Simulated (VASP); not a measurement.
# CaMg (P-6m2) in VASP: notebook, part 2 of 2

VASP 6.6.1. Earlier steps stand in the parts before.

### Step 4. Single point, PBEsol

This run uses another cell than the first one, of 34.72 Å³/atom.

The input, INCAR:

```
  ALGO = Normal
  EDIFF = 1E-7
  ENCUT = 520
  GGA = PS
  ISIF = 2
  ISMEAR = -1
  LASPH = T
  LCHARG = F
  LREAL = F
  LWAVE = F
  NBANDS = 13
  NELM = 80
  PREC = Accurate
  SIGMA = 0.05
```

The input, KPOINTS:

```
k-points
0
Gamma
  9 9 5
```

The input, POSCAR:

```
CaMg
1.0
    3.7400611666      0.0000000000      0.0000000000
   -1.8700300735      3.2389877392      0.0000000000
    0.0000000000      0.0000000000      5.7325671323
Ca Mg
1 1
Direct
    0.0000000000      0.0000000000      0.5000000000
    0.6666666667      0.3333333333      0.0000000000
```

Potentials or basis: VASP PAW PBE potentials, release 64 (Ca_sv, Mg).

Started as:

```sh
cat potpaw_PBE.64/Ca_sv/POTCAR potpaw_PBE.64/Mg/POTCAR > POTCAR
mpirun -np 1 vasp_std > vasp.out
```

OUTCAR:

```text
EDIFF = 1E-7
   ENCUT = 520
   GGA = PS
   ISIF = 2
   ISMEAR = -1
   LASPH = T
   LREAL = F
   NELM = 80
   PREC = Accurate

 ion  position               nearest neighbor table
   1  0.000  0.000  0.500-
   2  0.667  0.333  0.000-

  LATTYP: Found a hexagonal cell.
 ALAT       =     3.7400611666
 C/A-ratio  =     1.5327468929

  Lattice vectors:

 A1 = (   3.7400611666,   0.0000000000,   0.0000000000)
 A2 = (  -1.8700300735,   3.2389877392,   0.0000000000)
 A3 = (   0.0000000000,   0.0000000000,   5.7325671323)

Analysis of symmetry for initial positions (statically):
=====================================================================
 Subroutine PRICEL returns:
 Original cell was already a primitive cell.

 Routine SETGRP: Setting up the symmetry group for a
 hexagonal supercell.

 Subroutine GETGRP returns: Found 12 space group operations
 (whereof 12 operations were pure point group operations)
 out of a pool of 24 trial point group operations.

The static configuration has the point symmetry D_3h.

Analysis of symmetry for dynamics (positions and initial velocities):
=====================================================================
 Subroutine PRICEL returns:
 Original cell was already a primitive cell.

 Routine SETGRP: Setting up the symmetry group for a
 hexagonal supercell.

 Subroutine GETGRP returns: Found 12 space group operations
 (whereof 12 operations were pure point group operations)
 out of a pool of 24 trial point group operations.

The dynamic configuration has the point symmetry D_3h.

 Subroutine INISYM returns: Found 12 space group operations
 (whereof 12 operations are pure point group operations),
 and found     1 'primitive' translations

----------------------------------------------------------------------------------------
[... 118 lines left out ...]
   GGA     = PS    functional components
   LHFCALC =     F    Hartree Fock is set to
   AEXX    =    0.0000 exact exchange contribution
   IVDW    =     0    specifies the selected vdW correction
   LEPSILON=     F    determine dielectric tensor
   LRPA    =     F    only Hartree local field effects (RPA)
 non-spin polarized calculation
  energy-cutoff  :      520.00
  volume of cell :       69.44
 maximum number of plane-waves:      1882
 NGX is ok and might be reduce to    28
   NGX = 13   NGY = 13   NGZ = 21

 number of electron      12.0000001 magnetization

 Free energy of the ion-electron system (eV)
  ---------------------------------------------------
  ext. energy  EPLUGINS =         0.00000000
  ---------------------------------------------------
  free energy    TOTEN  =        -3.70949387 eV

  energy without entropy =       -3.69576426  energy(sigma->0) =       -3.70262907

 E-fermi :   1.7404     XC(G=0):  -7.8915

 val. band max:        1.6968617516   @ k =   0.3333   0.3333   0.2000
 cond. band min:       1.7409147203   @ k =   0.4444   0.1111   0.4000
 fundamental gap:      0.0440529687
 Fermi energy:         1.7404032070

 k-point     1 :       0.0000    0.0000    0.0000
  band No.  band energies     occupation
      1     -39.8479      2.00000
      2     -20.9228      2.00000
      3     -20.8431      2.00000
      4     -20.8431      2.00000
      5      -3.2097      2.00000
      6       1.0104      2.00000
      7       1.4325      1.99578
      8       4.3425      0.00000
      9       4.3425      0.00000
     10       5.5277      0.00000
     11       5.5277      0.00000
     12       6.1538      0.00000
     13      10.3585      0.00000
[... 354 lines left out ...]
  band No.  band energies     occupation
      1     -39.8288      2.00000
      2     -20.9628      2.00000
      3     -20.9617      2.00000
      4     -20.8947      2.00000
      5       1.0110      2.00000
      6       1.5373      1.96615
      7       1.6969      1.40984
      8       2.5123      0.00000
      9       3.0046      0.00000
     10       5.0680      0.00000
     11       5.2014      0.00000
     12       5.3958      0.00000
     13       6.4297      0.00000

 [... further k-points ...]

------------------------ aborting loop because EDIFF is reached ----------------------------------------

  FORCE on cell =-STRESS in cart. coord.  units (eV):
  Direction    XX          YY          ZZ          XY          YZ          ZX
  --------------------------------------------------------------------------------------
  -------------------------------------------------------------------------------------
  Total       -0.6610891     -0.6610890     -0.9577154     -0.0000001      0.0000000     -0.0000000
  in kB      -15.2522319    -15.2522296    -22.0958076     -0.0000024      0.0000000     -0.0000000
  external PRESSURE =     -17.5334230 kB  Pullay stress =       0.0000000 kB

 VOLUME and BASIS-vectors are now :
 -----------------------------------------------------------------------------
  energy-cutoff  :      520.00
  volume of cell :       69.44
      direct lattice vectors                 reciprocal lattice vectors
     3.740061167  0.000000000  0.000000000     0.267375306  0.154369175  0.000000000
    -1.870030073  3.238987739  0.000000000     0.000000000  0.308738433  0.000000000
     0.000000000  0.000000000  5.732567132     0.000000000  0.000000000  0.174441917

 POSITION                                       TOTAL-FORCE (eV/Angst)
 -----------------------------------------------------------------------------------
      0.00000      0.00000      2.86628        -0.000000     -0.000000      0.000000
      1.87003      1.07966      0.00000         0.000000      0.000000      0.000000
 -----------------------------------------------------------------------------------
    total drift:                               -0.000000     -0.000000      0.000000

  FREE ENERGIE OF THE ION-ELECTRON SYSTEM (eV)
  ---------------------------------------------------
  free  energy   TOTEN  =        -3.7094938691 eV

  energy  without entropy=       -3.6957642617  energy(sigma->0) =       -3.70262907
```

OSZICAR:

```text
N       E                     dE             d eps       ncg     rms          rms(c)
DAV:   1     0.740841744894E+02    0.74084E+02   -0.57132E+03   936   0.783E+02
DAV:   2     0.173917350575E+00   -0.73910E+02   -0.72737E+02  1101   0.206E+02
DAV:   3    -0.375868096575E+01   -0.39326E+01   -0.38975E+01  1743   0.368E+01
DAV:   4    -0.383906877465E+01   -0.80388E-01   -0.80338E-01  1171   0.501E+00
DAV:   5    -0.384088196209E+01   -0.18132E-02   -0.18126E-02  1399   0.623E-01    0.238E+00
DAV:   6    -0.371908447684E+01    0.12180E+00   -0.29423E-01  1149   0.218E+00    0.156E+00
DAV:   7    -0.371170152758E+01    0.73829E-02   -0.31634E-02  1277   0.108E+00    0.750E-01
DAV:   8    -0.370951262741E+01    0.21889E-02   -0.63455E-03  1101   0.809E-01    0.407E-02
DAV:   9    -0.370948869315E+01    0.23934E-04   -0.47486E-04  1466   0.123E-01    0.384E-02
DAV:  10    -0.370949683408E+01   -0.81409E-05   -0.35218E-05  1140   0.633E-02    0.142E-02
DAV:  11    -0.370949389099E+01    0.29431E-05   -0.56054E-06  1247   0.245E-02    0.436E-03
DAV:  12    -0.370949378679E+01    0.10421E-06   -0.13456E-07  1018   0.265E-03    0.172E-03
DAV:  13    -0.370949386913E+01   -0.82345E-07   -0.41055E-08   683   0.179E-03
   1 F= -.37094939E+01 E0= -.37026291E+01  d E =-.137296E-01
```

It took 50 s on 1 thread of Intel Xeon 8259CL, shared host; peak memory 0.2 GiB.

What came out:

* Free energy: -3.7095 eV
* Pressure: -1.8 GPa
* Band gap on the k mesh: zero (bands 6 and 7 overlap by 0.74 eV)

Stress tensor (GPa, compression positive):
```
-1.53  0.00  0.00
 0.00 -1.53  0.00
 0.00  0.00 -2.21
```

Levels at points of the mesh, in eV from the Fermi level:
| k point | band 2 | band 3 | band 4 | band 5 | band 6 | band 7 | band 8 | band 9 | band 10 | band 11 |
| --- | --- | --- | --- | --- | --- | --- | --- | --- | --- | --- |
| (0.00, 0.00, 0.00) | -22.66 | -22.58 | -22.58 | -4.95 | -0.73 | -0.31 | 2.60 | 2.60 | 3.79 | 3.79 |

Caveat: the PAW data sets were made with another functional, which shifts forces and pressure a little.

### Step 5. Summary

```tsv
cell	gap on the mesh (eV)	pressure (GPa)
a = 3.668, b = 3.668, c = 5.622 Å, angles 90.0, 90.0, 120.0°, 2 atoms	none	-0.7
a = 3.704, b = 3.704, c = 5.678 Å, angles 90.0, 90.0, 120.0°, 2 atoms	none	-1.3
a = 3.740, b = 3.740, c = 5.733 Å, angles 90.0, 90.0, 120.0°, 2 atoms	none	-1.8
```

Alike in all rows: task single point; level PBEsol; potentials or basis VASP PAW PBE potentials, release 64 (Ca_sv, Mg); no spin polarisation; k mesh 9 × 9 × 5; cutoff (eV) 520; smearing fermi-dirac 0.05 eV.

Caveats: the PAW data sets were made with another functional, which shifts forces and pressure a little.

Absolute energies hang on the potentials; compare differences alone.
